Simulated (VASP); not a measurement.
# YHg in VASP: work function with PBE

Aim: the work function of YHg with PBE.

Everything below comes from runs of VASP 6.6.1. Logs are shortened: lines on timing, memory, paths and dates and some standing lists are left out, and cuts for length are marked.

**1. The cell of the first run**

The cell holds a slab with vacuum, 10 atoms: a = 3.682 Å, b = 5.207 Å, c = 25.414 Å, α = 90.00°, β = 90.00°, γ = 90.00°.

**2. Work function, PBE (the (1 1 0) slab of YHg, cut from the database cell, not relaxed)**

Input file INCAR:

```
SYSTEM = YHg
PREC = Accurate
ENCUT = 520
EDIFF = 1E-6
ISMEAR = 0
SIGMA = 0.05
LREAL = .False.
LASPH = .True.
NELM = 100
ALGO = Normal
ISIF = 2
LWAVE = .False.
LCHARG = .True.
LDIPOL = .True.
IDIPOL = 3
DIPOL = 0.5 0.5 0.500
GGA = PE
LELF = .True.
LVHAR = .True.
LVACPOTAV = .True.
```

Input file KPOINTS:

```
regular mesh
0
Gamma
  7 5 1
  0 0 0
```

Input file POSCAR:

```
YHg
1.0
    3.6820000000      0.0000000000      0.0000000000
    0.0000000000      5.2071343367      0.0000000000
    0.0000000000      0.0000000000     25.4142686733
Y Hg
5 5
Direct
    0.5000000000      0.0000000000      0.2951098100
    0.5000000000      0.5000000000      0.3975549050
    0.5000000000      0.0000000000      0.5000000000
    0.5000000000      0.5000000000      0.6024450950
    0.5000000000      0.0000000000      0.7048901900
    0.0000000000      0.5000000000      0.2951098100
    0.0000000000      0.0000000000      0.3975549050
    0.0000000000      0.5000000000      0.5000000000
    0.0000000000      0.0000000000      0.6024450950
    0.0000000000      0.5000000000      0.7048901900
```

Potentials or basis: VASP PAW PBE potentials, release 64 (Y_sv, Hg).

Started as:

```
$ cat potpaw_PBE.64/Y_sv/POTCAR potpaw_PBE.64/Hg/POTCAR > POTCAR
$ mpirun -np 1 vasp_std > vasp.out
```

OUTCAR:

```text
SYSTEM = YHg
   PREC = Accurate
   ENCUT = 520
   EDIFF = 1E-6
   ISMEAR = 0
   LREAL = .False.
   LASPH = .True.
   NELM = 100
   ISIF = 2
   GGA = PE

 ion  position               nearest neighbor table
   1  0.500  0.000  0.295-   6 3.19   6 3.19   6 3.19   6 3.19   7 3.19   7 3.19   2 3.68   2 3.68

   2  0.500  0.500  0.398-   7 3.19   7 3.19   7 3.19   7 3.19   6 3.19   8 3.19   8 3.19   6 3.19
                             1 3.68   1 3.68   3 3.68   3 3.68
   3  0.500  0.000  0.500-   8 3.19   8 3.19   8 3.19   8 3.19   7 3.19   9 3.19   9 3.19   7 3.19
                             2 3.68   2 3.68   4 3.68   4 3.68
   4  0.500  0.500  0.602-   9 3.19   9 3.19   9 3.19   9 3.19   8 3.19  10 3.19  10 3.19   8 3.19
                             3 3.68   3 3.68   5 3.68   5 3.68
   5  0.500  0.000  0.705-  10 3.19  10 3.19  10 3.19  10 3.19   9 3.19   9 3.19   4 3.68   4 3.68

   6  0.000  0.500  0.295-   1 3.19   1 3.19   1 3.19   1 3.19   2 3.19   2 3.19   7 3.68   7 3.68

   7  0.000  0.000  0.398-   2 3.19   2 3.19   2 3.19   2 3.19   1 3.19   3 3.19   3 3.19   1 3.19
                             8 3.68   6 3.68   6 3.68   8 3.68
   8  0.000  0.500  0.500-   3 3.19   3 3.19   3 3.19   3 3.19   2 3.19   4 3.19   4 3.19   2 3.19
                             9 3.68   7 3.68   7 3.68   9 3.68
   9  0.000  0.000  0.602-   4 3.19   4 3.19   4 3.19   4 3.19   3 3.19   5 3.19   5 3.19   3 3.19
                            10 3.68   8 3.68   8 3.68  10 3.68
  10  0.000  0.500  0.705-   5 3.19   5 3.19   5 3.19   5 3.19   4 3.19   4 3.19   9 3.68   9 3.68

  LATTYP: Found a simple orthorhombic cell.
 ALAT       =     3.6820000000
 B/A-ratio  =     1.4142135624
 C/A-ratio  =     6.9023000199

  Lattice vectors:

 A1 = (   3.6820000000,   0.0000000000,   0.0000000000)
 A2 = (   0.0000000000,   5.2071343367,   0.0000000000)
 A3 = (   0.0000000000,   0.0000000000,  25.4142686733)

Analysis of symmetry for initial positions (statically):
=====================================================================
 Subroutine PRICEL returns:
 Original cell was already a primitive cell.

 Routine SETGRP: Setting up the symmetry group for a
 simple orthorhombic supercell.

 Subroutine GETGRP returns: Found  8 space group operations
 (whereof  8 operations were pure point group operations)
 out of a pool of  8 trial point group operations.

The static configuration has the point symmetry D_2h.

Analysis of symmetry for dynamics (positions and initial velocities):
=====================================================================
 Subroutine PRICEL returns:
 Original cell was already a primitive cell.

 Routine SETGRP: Setting up the symmetry group for a
 simple orthorhombic supercell.

 Subroutine GETGRP returns: Found  8 space group operations
 (whereof  8 operations were pure point group operations)
 out of a pool of  8 trial point group operations.

The dynamic configuration has the point symmetry D_2h.

 Subroutine INISYM returns: Found  8 space group operations
 (whereof  8 operations are pure point group operations),
 and found     1 'primitive' translations

----------------------------------------------------------------------------------------

                                     Primitive cell

  volume of cell :     487.2594

  direct lattice vectors                    reciprocal lattice vectors
     3.682000000  0.000000000  0.000000000     0.271591526  0.000000000  0.000000000
     0.000000000  5.207134337  0.000000000     0.000000000  0.192044210  0.000000000
     0.000000000  0.000000000 25.414268673     0.000000000  0.000000000  0.039347975

  length of vectors
     3.682000000  5.207134337 25.414268673     0.271591526  0.192044210  0.039347975

  position of ions in fractional coordinates (direct lattice)
     0.500000000  0.000000000  0.295109810
     0.500000000  0.500000000  0.397554905
     0.500000000  0.000000000  0.500000000
     0.500000000  0.500000000  0.602445095
     0.500000000  0.000000000  0.704890190
     0.000000000  0.500000000  0.295109810
     0.000000000  0.000000000  0.397554905
     0.000000000  0.500000000  0.500000000
     0.000000000  0.000000000  0.602445095
     0.000000000  0.500000000  0.704890190

  ion indices of the primitive-cell ions
   primitive index   ion index
                 1           1
                 2           2
[... 23 lines left out ...]

  Length of vectors
     0.038798789  0.038408842  0.039347975

  Shift w.r.t. Gamma in fractional coordinates (k-lattice)
     0.000000000  0.000000000  0.000000000

 Subroutine IBZKPT returns following result:
 ===========================================

 Found     12 irreducible k-points:

 Following reciprocal coordinates:
            Coordinates               Weight
  0.000000  0.000000  0.000000      1.000000
  0.142857  0.000000  0.000000      2.000000
  0.285714  0.000000  0.000000      2.000000
  0.428571  0.000000  0.000000      2.000000
  0.000000  0.200000  0.000000      2.000000
  0.142857  0.200000  0.000000      4.000000
  0.285714  0.200000  0.000000      4.000000
  0.428571  0.200000  0.000000      4.000000
  0.000000  0.400000  0.000000      2.000000
  0.142857  0.400000  0.000000      4.000000
  0.285714  0.400000  0.000000      4.000000
  0.428571  0.400000  0.000000      4.000000
   k-points           NKPTS =     12   k-points in BZ     NKDIM =     12   number of bands    NBANDS=     69
   number of dos      NEDOS =    301   number of ions     NIONS =     10
   total plane-waves  NPLWV = 215040
   dimension x,y,z NGX =    28 NGY =   40 NGZ =  192
   dimension x,y,z NGXF=    56 NGYF=   80 NGZF=  384
   ions per type =               5   5
   NGX,Y,Z   is equivalent  to a cutoff of  12.64, 12.77, 12.56 a.u.
   NGXF,Y,Z  is equivalent  to a cutoff of  25.28, 25.54, 25.12 a.u.
 SYSTEM =  YHg
   PREC   = accura    normal or accurate (medium, high low for compatibility)
   ISTART =      0    job   : 0-new  1-cont  2-samecut
   ICHARG =      2    charge: 1-file 2-atom 10-const
   ISPIN  =      1    spin polarized calculation?
   LNONCOLLINEAR =      F non collinear calculations
   LSORBIT =      F    spin-orbit coupling
   LASPH  =      T    aspherical Exc in radial PAW
   ENCUT  =  520.0 eV  38.22 Ry    6.18 a.u.   6.85  9.68 47.25*2*pi/ulx,y,z
   NELM   =    100;   NELMIN=  2; NELMDL= -5     # of ELM steps
   EDIFF  = 0.1E-05   stopping-criterion for ELM
   LREAL  =      F    real-space projection
   EDIFFG = 0.1E-04   stopping-criterion for IOM
   NSW    =      0    number of steps for IOM
   IBRION =     -1    ionic relax: 0-MD 1-quasi-New 2-CG
   NFREE  =      0    steps in history (QN), initial steepest desc. (CG)
   ISIF   =      2    stress and relaxation
   ISYM   =      2    0-nonsym 1-usesym 2-fastsym
   POTIM  = 0.5000    time-step for ionic-motion
   TEBEG  =    0.0;   TEEND  =   0.0 temperature during run
   PSTRESS=    0.0 pullay stress
   NELECT =     115.0000    total number of electrons
   NUPDOWN=      -1.0000    fix difference up-down
   EMIN   =  10.00;   EMAX   =-10.00  energy-range for DOS
   EFERMI =   0.00;   METHOD = LEGACY
   ISMEAR =     0;   SIGMA  =   0.05  broadening in eV -4-tet -1-fermi 0-gaus
   EFERMI_NEDOS =   21; number of points for ismear=-14 and -15
   IALGO  =     38    algorithm
   IMIX   =      4    mixing-type and parameters
     AMIX     =   0.40;   BMIX     =  1.00
     AMIX_MAG =   1.60;   BMIX_MAG =  1.00
  volume/ion in A,a.u.               =      48.73       328.82
  Fermi-wavevector in a.u.,A,eV,Ry     =   1.011705  1.911846 13.926212  1.023548
  Thomas-Fermi vector in A             =   2.144771
   LORBIT       =      0    0 simple, 1 ext, 2 COOP (PROOUT), +10 PAW based schemes
   GGA     = PE    functional components
   LHFCALC =     F    Hartree Fock is set to
   AEXX    =    0.0000 exact exchange contribution
   IVDW    =     0    specifies the selected vdW correction
   LEPSILON=     F    determine dielectric tensor
   LRPA    =     F    only Hartree local field effects (RPA)
 non-spin polarized calculation
 Gauss-broadening in eV      SIGMA  =   0.05
  energy-cutoff  :      520.00
  volume of cell :      487.26
 maximum number of plane-waves:     13152
 NGX is ok and might be reduce to    28
   NGX = 13   NGY = 19   NGZ = 95

 dipolmoment           0.000000      0.000000     -0.000000 electrons x Angstroem

 number of electron     114.9999992 magnetization

 dipolmoment           0.000000      0.000000      0.000000 electrons x Angstroem

 Free energy of the ion-electron system (eV)
  ---------------------------------------------------
  ext. energy  EPLUGINS =         0.00000000
  ---------------------------------------------------
  free energy    TOTEN  =       -36.20215781 eV

  energy without entropy =      -36.19339548  energy(sigma->0) =      -36.19777665

 E-fermi :   0.4261     XC(G=0):  -6.1716

 val. band max:        0.4064485864   @ k =   0.0000   0.4000   0.0000
 cond. band min:       0.4279997318   @ k =   0.0000   0.0000   0.0000
 fundamental gap:      0.0215511454
 Fermi energy:         0.4260855698

 k-point     1 :       0.0000    0.0000    0.0000
  band No.  band energies     occupation
      1     -43.2235      2.00000
      2     -43.2235      2.00000
      3     -42.9202      2.00000
      4     -42.9191      2.00000
      5     -42.8012      2.00000
      6     -23.2692      2.00000
[... 853 lines left out ...]
     68       2.6011      0.00000
     69       2.7339      0.00000

------------------------ aborting loop because EDIFF is reached ----------------------------------------

  FORCE on cell =-STRESS in cart. coord.  units (eV):
  Direction    XX          YY          ZZ          XY          YZ          ZX
  --------------------------------------------------------------------------------------
  -------------------------------------------------------------------------------------
  Total        0.3415855      0.3165388      1.9064596     -0.0000000      0.0000000      0.0000000
  in kB        1.1231812      1.0408240      6.2687074     -0.0000000      0.0000000      0.0000000
  external PRESSURE =       2.8109042 kB  Pullay stress =       0.0000000 kB

 VOLUME and BASIS-vectors are now :
 -----------------------------------------------------------------------------
  energy-cutoff  :      520.00
  volume of cell :      487.26
      direct lattice vectors                 reciprocal lattice vectors
     3.682000000  0.000000000  0.000000000     0.271591526  0.000000000  0.000000000
     0.000000000  5.207134337  0.000000000     0.000000000  0.192044210  0.000000000
     0.000000000  0.000000000 25.414268673     0.000000000  0.000000000  0.039347975

 POSITION                                       TOTAL-FORCE (eV/Angst)
 -----------------------------------------------------------------------------------
      1.84100      0.00000      7.50000         0.000000      0.000000     -0.078832
      1.84100      2.60357     10.10357         0.000000     -0.000000     -0.059079
      1.84100      0.00000     12.70713         0.000000      0.000000     -0.000000
      1.84100      2.60357     15.31070         0.000000      0.000000      0.059079
      1.84100      0.00000     17.91427         0.000000      0.000000      0.078832
      0.00000      2.60357      7.50000         0.000000      0.000000     -0.000774
      0.00000      0.00000     10.10357         0.000000      0.000000     -0.164399
      0.00000      2.60357     12.70713         0.000000      0.000000     -0.000000
      0.00000      0.00000     15.31070         0.000000      0.000000      0.164399
      0.00000      2.60357     17.91427        -0.000000      0.000000      0.000774
 -----------------------------------------------------------------------------------
    total drift:                                0.000000     -0.000000      0.000000

  FREE ENERGIE OF THE ION-ELECTRON SYSTEM (eV)
  ---------------------------------------------------
  free  energy   TOTEN  =       -36.2021578071 eV

  energy  without entropy=      -36.1933954845  energy(sigma->0) =      -36.19777665

 vacuum level on the upper side and lower side of the slab         4.039         4.039
```

It took 11 min on 1 thread of AMD EPYC 9R45 (Zen 5), shared host; peak memory 0.62 GiB.

What came out:

| Item | Value |
| --- | --- |
| Free energy | -36.2022 eV |
| Largest force | 0.164 eV/Å |
| Band gap on the k mesh | none (metal or under the smearing width) |
| Work function of the upper face | 3.61 eV |
| Work function of the lower face | 3.61 eV |

Forces on the atoms (eV/Å):
```
Y    0.000  0.000 -0.079
Y    0.000  0.000 -0.059
Y    0.000  0.000  0.000
Y    0.000  0.000  0.059
Y    0.000  0.000  0.079
Hg   0.000  0.000 -0.001
Hg   0.000  0.000 -0.164
Hg   0.000  0.000  0.000
Hg   0.000  0.000  0.164
Hg   0.000  0.000  0.001
```

Levels at points of the mesh, in eV from the Fermi level:
| k point | band 54 | band 55 | band 56 | band 57 | band 58 | band 59 | band 60 | band 61 |
| --- | --- | --- | --- | --- | --- | --- | --- | --- |
| (0.00, 0.00, 0.00) | -0.51 | -0.35 | -0.31 | -0.08 | 0.00 | 0.12 | 0.13 | 0.72 |

The run has no spin-orbit coupling, so splittings on Hg are missing.
